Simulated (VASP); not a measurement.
# Mg11B25C24 (a cell with a defect) in VASP: a series of runs

Runs on Mg11B25C24 (a cell with a defect). Level: PBE0. Tasks: single point.

Program: VASP 6.6.1. These are calculated values, not measurements. Logs are shortened: lines on timing, memory, paths and dates and some standing lists are left out, and cuts for length are marked.

### Step 1. The cell of the first run

The cell holds a defect, 60 atoms: a = 8.529 Å, b = 8.529 Å, c = 8.298 Å, α = 90.00°, β = 90.00°, γ = 65.55°.

### Step 2. Single point, PBE0, collinear spin

POSCAR reads:

```
Mg11B25C24
1.0
    4.6170489600      7.1710112000      0.0000000000
   -4.6170489600      7.1710112000      0.0000000000
    0.0000000000      0.0000000000      8.2976884700
Mg B C
11 25 24
Direct
   -0.0004217613      0.4982916033      0.1663011154
    0.5003375122      0.0028914450      0.1663040154
    0.0055488711     -0.0004219220     -0.0000016527
    0.4984045161      0.5070335864     -0.0141262908
   -0.0072109052      0.5045262148      0.4984847466
    0.5051056411     -0.0105915405      0.4991191895
    0.0055663618     -0.0004270916      0.3326045169
    0.4984013372      0.5070331664      0.3467738400
   -0.0072229999      0.5045289935      0.8341173105
    0.5051214157     -0.0106188575      0.8334951711
    0.0045639763      0.0018397006      0.6662996792
    0.3060273437      0.4300741836      0.1663100625
    0.8057099063      0.9328671114      0.1663104999
    0.1972567295      0.0743569840      0.1663101477
    0.6949064410      0.5701686609      0.1663127995
    0.4316348876      0.8058384878     -0.0006647058
    0.9270282290      0.3034904912     -0.0005003195
    0.0725238452      0.6969092463      0.0000217782
    0.5738474300      0.1992964616     -0.0004205709
    0.2970099785      0.4242221011      0.4962771053
    0.8079420061      0.9306449842      0.4993051171
    0.1977476683      0.0735767444      0.4999520639
    0.6956993768      0.5728670074      0.5023626780
    0.4316590796      0.8058467066      0.3332833381
    0.9270361175      0.3034851089      0.3331202783
    0.0725277908      0.6969075431      0.3326004977
    0.5738609657      0.1993069282      0.3330412569
    0.4428328012      0.4198171376      0.6663078753
    0.2970136320      0.4242189528      0.8363503617
    0.8079388070      0.9306550313      0.8333189864
    0.1977436531      0.0735913321      0.8326659038
    0.6956893390      0.5728502000      0.8302468120
    0.4303751290      0.7987808403      0.6663053532
    0.9271743067      0.3063641184      0.6663104738
    0.0750481889      0.6985018484      0.6663136382
    0.5709384777      0.1848766384      0.6663153180
    0.0047659313      0.2161162178      0.1663099868
    0.5068238826      0.7177875258      0.1663104353
    0.4960542020      0.2889413319      0.1663079289
    0.9956507581      0.7855511298      0.1663113160
    0.2154311616      0.5062166451      0.0004027461
    0.7187538003      0.0114529079     -0.0008729295
    0.2853300744      0.9980279728     -0.0000353497
    0.7828431896      0.4937734938     -0.0008755486
    0.0053522535      0.2161907015      0.4996381294
    0.5098142948      0.7205898371      0.4990994048
    0.4869190398      0.2809204345      0.5042990707
    0.9963689493      0.7835164019      0.4998823243
    0.2154387528      0.5062161228      0.3322184057
    0.7187654023      0.0114607402      0.3334947110
    0.2853374602      0.9980245388      0.3326536585
    0.7828478832      0.4937667738      0.3334963742
    0.0053420607      0.2161923252      0.8329854067
    0.5098076030      0.7205819758      0.8335158476
    0.4869200963      0.2809227270      0.8283191643
    0.9963584986      0.7835182126      0.8327397826
    0.2228071264      0.5067498039      0.6663122068
    0.7217002074      0.0054817974      0.6663108272
    0.2851980606      0.9935284114      0.6663116209
    0.7892756881      0.4989895004      0.6663061065
```

INCAR.step1 reads:

```
ALGO     = Normal         # electronic algorithm
EDIFF    = 1E-5           # SCF threshold, eV
ENCUT    = 520            # plane-wave cutoff, eV
GGA      = PE             # functional
ISIF     = 2              # what is computed and relaxed
ISMEAR   = -1             # smearing method
ISPIN    = 2              # spin polarisation
LASPH    = True           # aspherical terms in the spheres
LCHARG   = False          # write CHGCAR
LORBIT   = 11             # projections on sites
LREAL    = Auto         
LUSENCCL = False        
LWAVE    = True           # write WAVECAR
MAGMOM   = 0 0 0 0 0 0 0 0 0 0 0 0.01 0 0 0 0 0 0 0 0 0 0 0 0 0 0 0 0.26 0 0 0 0 0 0 0 0 0 0 0 0 0 0 0.01 0 0 0.02 0.02 0 0 0 0.01 0 0 0.02 0.02 0 0 0 0.01 0 # initial moments
NBANDS   = 136            # bands
NELM     = 150            # most SCF steps
NUPDOWN  = 1.0            # fixed moment
PREC     = Accurate       # precision mode
SIGMA    = 0.01           # smearing width, eV
```

INCAR.step2 reads:

```
AEXX     = 0.25           # exact-exchange fraction
ALGO     = Normal         # electronic algorithm
EDIFF    = 1E-6           # SCF threshold, eV
ENCUT    = 520            # plane-wave cutoff, eV
GGA      = PE             # functional
ISIF     = 2              # what is computed and relaxed
ISMEAR   = -1             # smearing method
ISPIN    = 2              # spin polarisation
ISTART   = 1            
LASPH    = True           # aspherical terms in the spheres
LCHARG   = False          # write CHGCAR
LHFCALC  = True           # exact exchange
LORBIT   = 11             # projections on sites
LREAL    = Auto         
LUSENCCL = False        
LWAVE    = False          # write WAVECAR
MAGMOM   = 0 0 0 0 0 0 0 0 0 0 0 0.01 0 0 0 0 0 0 0 0 0 0 0 0 0 0 0 0.26 0 0 0 0 0 0 0 0 0 0 0 0 0 0 0.01 0 0 0.02 0.02 0 0 0 0.01 0 0 0.02 0.02 0 0 0 0.01 0 # initial moments
NBANDS   = 136            # bands
NELM     = 150            # most SCF steps
NUPDOWN  = 1.0            # fixed moment
PREC     = Accurate       # precision mode
PRECFOCK = Fast         
SIGMA    = 0.01           # smearing width, eV
```

KPOINTS reads:

```
k-points
0
Gamma
  1 1 1
```

Potentials or basis: VASP PAW PBE potentials, release 64 (Mg, B, C).

Command:

```console
$ cat potpaw_PBE.64/Mg/POTCAR potpaw_PBE.64/B/POTCAR potpaw_PBE.64/C/POTCAR > POTCAR
$ cp INCAR.step1 INCAR
$ mpirun -np 1 vasp_gam > vasp.out
$ cp INCAR.step2 INCAR
$ mpirun -np 1 vasp_gam > vasp.out
```

OUTCAR:

```text
AEXX = 0.25
   EDIFF = 1E-6
   ENCUT = 520
   GGA = PE
   ISIF = 2
   ISMEAR = -1
   ISPIN = 2
   ISTART = 1
   LASPH = True
   LHFCALC = True
   LORBIT = 11
   LREAL = Auto
   NELM = 150
   NUPDOWN = 1.0
   PREC = Accurate
   PRECFOCK = Fast

 ion  position               nearest neighbor table
   1  1.000  0.498  0.166-  41 2.32  49 2.32  44 2.32  52 2.32  37 2.39  15 2.41  17 2.43  25 2.43
                            12 2.43  40 2.44  18 2.46  26 2.46   5 2.76   9 2.76
   2  0.500  0.003  0.166-  43 2.31  51 2.31  42 2.35  50 2.35  14 2.40  38 2.41  13 2.42  39 2.42
                            24 2.43  16 2.43  19 2.45  27 2.45  10 2.76   6 2.76
   3  0.006  1.000  1.000-  37 2.30  53 2.31  40 2.32  56 2.33  43 2.38  17 2.39  18 2.40  42 2.41
                            14 2.42  31 2.42  30 2.43  13 2.44   7 2.76  11 2.77
   4  0.498  0.507  0.986-  54 2.25  38 2.36  55 2.37  32 2.37  16 2.37  44 2.38  39 2.39  41 2.42
                            19 2.43  29 2.45  15 2.47  12 2.50  28 2.85   8 2.99
   5  0.993  0.505  0.498-  60 2.24  52 2.29  49 2.35  23 2.35  48 2.39  20 2.39  57 2.41  45 2.42
                            34 2.43  25 2.44  26 2.44  35 2.48   1 2.76   9 2.78
   6  0.505  0.989  0.499-  46 2.28  51 2.30  59 2.32  50 2.35  24 2.36  58 2.36  36 2.41  22 2.41
                            33 2.41  21 2.42  47 2.43  27 2.51   2 2.76  10 2.77
   7  0.006  1.000  0.333-  37 2.30  45 2.31  40 2.32  48 2.33  51 2.38  25 2.39  26 2.40  50 2.41
                            14 2.42  22 2.42  21 2.43  13 2.44   3 2.76  11 2.77
   8  0.498  0.507  0.347-  46 2.25  38 2.36  47 2.37  23 2.37  24 2.37  52 2.38  39 2.39  49 2.42
                            27 2.43  20 2.45  15 2.47  12 2.50  28 2.85   4 2.99
   9  0.993  0.505  0.834-  60 2.24  44 2.29  41 2.35  32 2.35  56 2.39  29 2.39  57 2.41  53 2.42
[... 41 lines left out ...]
  47  0.487  0.281  0.504-  20 1.58  36 1.58  27 1.62  28 1.73   8 2.37   6 2.43
  48  0.996  0.784  0.500-  35 1.57  21 1.58  26 1.58   7 2.33  11 2.34   5 2.39
  49  0.215  0.506  0.332-  20 1.56  26 1.58  12 1.58   1 2.32   5 2.35   8 2.42
  50  0.719  0.011  0.333-  27 1.57  13 1.58  21 1.59   2 2.35   6 2.35   7 2.41
  51  0.285  0.998  0.333-  14 1.58  22 1.58  24 1.60   6 2.30   2 2.31   7 2.38
  52  0.783  0.494  0.333-  25 1.58  15 1.58  23 1.60   5 2.29   1 2.32   8 2.38
  53  0.005  0.216  0.833-  17 1.58  31 1.59  34 1.59  11 2.29   3 2.31   9 2.42
  54  0.510  0.721  0.834-  32 1.56  33 1.57  16 1.57   4 2.25  10 2.28
  55  0.487  0.281  0.828-  29 1.58  36 1.58  19 1.62  28 1.73   4 2.37  10 2.43
  56  0.996  0.784  0.833-  35 1.57  30 1.58  18 1.58   3 2.33  11 2.34   9 2.39
  57  0.223  0.507  0.666-  20 1.59  29 1.59  35 1.60  28 1.71   9 2.41   5 2.41
  58  0.722  0.005  0.666-  36 1.54  30 1.57  21 1.57  10 2.36   6 2.36  11 2.40
  59  0.285  0.994  0.666-  22 1.58  31 1.58  33 1.61  10 2.32   6 2.32  11 2.37
  60  0.789  0.499  0.666-  32 1.57  23 1.57  34 1.58   9 2.24   5 2.24

  LATTYP: Found a base centered orthorhombic cell.
 ALAT       =     9.2340979200
 B/A-ratio  =     1.5531590118
 C/A-ratio  =     0.8985922114

  Lattice vectors:

 A1 = (   4.6170489600,  -7.1710112000,   0.0000000000)
 A2 = (   4.6170489600,   7.1710112000,   0.0000000000)
 A3 = (   0.0000000000,   0.0000000000,   8.2976884700)

Analysis of symmetry for initial positions (statically):
=====================================================================
 Subroutine PRICEL returns:
 Original cell was already a primitive cell.

 Routine SETGRP: Setting up the symmetry group for a
 base centered orthorhombic supercell.

 Subroutine GETGRP returns: Found  1 space group operations
 (whereof  1 operations were pure point group operations)
 out of a pool of  8 trial point group operations.

The static configuration has the point symmetry C_1 .

Analysis of symmetry for dynamics (positions and initial velocities):
=====================================================================
[... 247 lines left out ...]
   NKREDZ  =     1    reduce k-point grid by
   AEXX    =    0.2500 exact exchange contribution
   HFSCREEN=    0.0000 screening length (either q_TF or 0.3 A-1)
   HFSCREENC=   0.0000 screening length for correlation (either q_TF or 0.3 A-1)
   ENCUTFOCK=  -1.0 apply spherical cutoff to Coloumb kernel
   IVDW    =     0    specifies the selected vdW correction
   LEPSILON=     F    determine dielectric tensor
   LRPA    =     F    only Hartree local field effects (RPA)
 spin polarized calculation
  energy-cutoff  :      520.00
  volume of cell :      549.45
 maximum number of plane-waves:      7395
 NGX is ok and might be reduce to    64
  NGX = 32; NGY = 32; NGZ = 32

 number of electron     193.0000000 magnetization       1.0000000

 Free energy of the ion-electron system (eV)
  ---------------------------------------------------
  ext. energy  EPLUGINS =         0.00000000
  ---------------------------------------------------
  free energy    TOTEN  =      -487.17995846 eV

  energy without entropy =     -487.17995846  energy(sigma->0) =     -487.17995846

 E-fermi :   3.9099     XC(G=0):  -8.4159

 val. band max:        4.4432732304   @ k =   0.0000   0.0000   0.0000
 cond. band min:       6.8601255351   @ k =   0.0000   0.0000   0.0000
 fundamental gap:      2.4168523047
 Fermi energy:         4.7170440347

 spin component 1

 k-point     1 :       0.0000    0.0000    0.0000
  band No.  band energies     occupation
      1     -14.1930      1.00000
      2     -12.6647      1.00000
      3     -12.1622      1.00000
      4     -11.8617      1.00000
      5     -11.7017      1.00000
      6     -11.4661      1.00000
[... 100 lines left out ...]
    107       8.5971      0.00000
    108       9.1590      0.00000
 Fermi energy:         3.9098988260

 spin component 2

 k-point     1 :       0.0000    0.0000    0.0000
  band No.  band energies     occupation
      1     -14.0987      1.00000
      2     -12.6447      1.00000
      3     -12.1434      1.00000
      4     -11.8407      1.00000
      5     -11.6683      1.00000
      6     -11.4533      1.00000
[... 100 lines left out ...]
    107       8.6284      0.00000
    108       9.1820      0.00000
 [bands above 108 left out]

------------------------ aborting loop because EDIFF is reached ----------------------------------------

  FORCE on cell =-STRESS in cart. coord.  units (eV):
  Direction    XX          YY          ZZ          XY          YZ          ZX
  --------------------------------------------------------------------------------------
  -------------------------------------------------------------------------------------
  Total        3.1307048      3.5373367    -22.4960138     -0.9254217      0.0067264      0.0002009
  in kB        9.1289474     10.3146616    -65.5970260     -2.6984741      0.0196138      0.0005858
  external PRESSURE =     -15.3844723 kB  Pullay stress =       0.0000000 kB

 VOLUME and BASIS-vectors are now :
 -----------------------------------------------------------------------------
  energy-cutoff  :      520.00
  volume of cell :      549.45
      direct lattice vectors                 reciprocal lattice vectors
     4.617048960  7.171011200  0.000000000     0.108294282  0.069725173 -0.000000000
    -4.617048960  7.171011200  0.000000000    -0.108294282  0.069725173  0.000000000
     0.000000000  0.000000000  8.297688470     0.000000000 -0.000000000  0.120515491

 POSITION                                       TOTAL-FORCE (eV/Angst)
 -----------------------------------------------------------------------------------
      2.31446     10.74124      1.37991        -0.015918     -0.050074      0.000611
      2.29673      3.60866      1.37994        -0.006746     -0.064048      0.000387
     -4.58948      7.20778      8.29767        -0.005167      0.061753     -0.003760
     -0.03984      7.21001      8.18047        -0.022774      0.070253     -0.010059
      2.25433     10.73726      4.13627        -0.010737     -0.066331     -0.004664
     -2.23605     10.71718      4.14154        -0.000671     -0.078056      0.007516
[... 52 lines left out ...]
     -3.27040      9.16976      5.52885         0.081364      0.019681      0.004205
      1.34027      9.23816      5.52880         0.194457      0.060982     -0.003951
 -----------------------------------------------------------------------------------
    total drift:                               -0.023226     -0.008578      0.008028

  FREE ENERGIE OF THE ION-ELECTRON SYSTEM (eV)
  ---------------------------------------------------
  free  energy   TOTEN  =      -487.1799584594 eV

  energy  without entropy=     -487.1799584594  energy(sigma->0) =     -487.17995846

 total charge

# of ion       s       p       d       tot
------------------------------------------
    1        0.157   0.188   0.060   0.404
    2        0.157   0.189   0.059   0.406
    3        0.159   0.193   0.062   0.414
    4        0.148   0.176   0.056   0.381
    5        0.163   0.192   0.061   0.416
    6        0.163   0.193   0.063   0.419
[... 52 lines left out ...]
   59        0.844   1.703   0.000   2.547
   60        0.852   1.709   0.000   2.561
--------------------------------------------------
tot         40.069  76.277   0.665 117.011

 magnetization (x)

# of ion       s       p       d       tot
------------------------------------------
    1       -0.000  -0.000   0.000  -0.000
    2       -0.000  -0.000   0.000  -0.001
    3       -0.001   0.000   0.000  -0.000
    4       -0.001  -0.001   0.001  -0.001
    5        0.002   0.001   0.000   0.004
    6        0.002  -0.000   0.002   0.004
[... 52 lines left out ...]
   59        0.001   0.010   0.000   0.011
   60        0.002  -0.000   0.000   0.002
--------------------------------------------------
tot          0.137   0.404   0.007   0.548
```

It took 10 min on 1 × NVIDIA H100 80GB with 1 thread of AMD EPYC 7R13 (Zen 3), shared host; peak memory 1.6 GiB.

What came out:

- Free energy: -487.1800 eV
- Pressure: -1.5 GPa
- Largest force: 0.207 eV/Å
- Net moment: 1.00 μB per cell
- Site moments: Mg -0.00, +0.00 (each value once); B +0.01, +0.00, -0.00, +0.34 (each value once); C +0.01, +0.00, -0.00, +0.02 (each value once) μB
- Valence electrons inside the program's atomic spheres: Mg 0.40, 0.41, 0.38, 0.42 (each value once); B 2.06, 2.04, 2.05, 2.07, 2.01, 2.08, 1.77, 2.03, 2.10 (each value once); C 2.56, 2.55, 2.57, 2.58 (each value once)

Forces on the atoms (eV/Å):
```
Mg  -0.016 -0.050  0.001
Mg  -0.007 -0.064  0.000
Mg  -0.005  0.062 -0.004
Mg  -0.023  0.070 -0.010
Mg  -0.011 -0.066 -0.005
Mg  -0.001 -0.078  0.008
Mg  -0.007  0.059  0.005
Mg  -0.023  0.071  0.007
Mg  -0.011 -0.067  0.007
Mg  -0.001 -0.078 -0.009
Mg  -0.002  0.066  0.001
B    0.075 -0.043 -0.001
B    0.073 -0.044  0.001
B   -0.099  0.029  0.002
B   -0.120  0.048 -0.001
B   -0.060 -0.033 -0.037
B   -0.104 -0.031  0.000
B    0.065  0.044 -0.003
B    0.084  0.075  0.032
B    0.065 -0.044 -0.015
B    0.054 -0.049  0.017
B   -0.081  0.016  0.011
B   -0.136 -0.023  0.004
B   -0.062 -0.035  0.035
B   -0.105 -0.031  0.000
B    0.066  0.043  0.001
B    0.084  0.074 -0.034
B    0.009  0.207  0.000
B    0.063 -0.044  0.014
B    0.056 -0.051 -0.019
B   -0.081  0.016 -0.011
B   -0.137 -0.021 -0.004
B   -0.067 -0.012  0.001
B   -0.124  0.019 -0.001
B    0.013  0.091  0.001
B    0.041  0.001 -0.001
C    0.133 -0.031  0.003
C    0.128 -0.022 -0.005
C   -0.080 -0.004  0.002
C   -0.117  0.002  0.002
C   -0.081 -0.017 -0.026
C   -0.127 -0.018 -0.010
C    0.114  0.043  0.002
C    0.169  0.049  0.012
C    0.141 -0.038 -0.016
C    0.089  0.022 -0.050
C   -0.091 -0.057  0.049
C   -0.076  0.014 -0.001
C   -0.078 -0.014  0.024
C   -0.123 -0.022  0.012
C    0.110  0.046  0.000
C    0.160  0.043 -0.008
C    0.133 -0.030  0.012
C    0.098  0.011  0.054
C   -0.094 -0.067 -0.043
C   -0.073  0.017 -0.002
C    0.020 -0.117 -0.002
C   -0.096 -0.021 -0.001
C    0.081  0.020  0.004
C    0.194  0.061 -0.004
```

Stress tensor (GPa, compression positive):
```
 0.91 -0.27  0.00
-0.27  1.03  0.00
 0.00  0.00 -6.56
```

Caveat: the k points lie up to 0.81 Å⁻¹ apart, too coarse for converged energies, forces and pressures; the PAW data sets were made with another functional, which shifts forces and pressure a little; the total moment is fixed, so each spin has its own Fermi level and the state may be an excited one.

(Continued in part 2 of 2.)
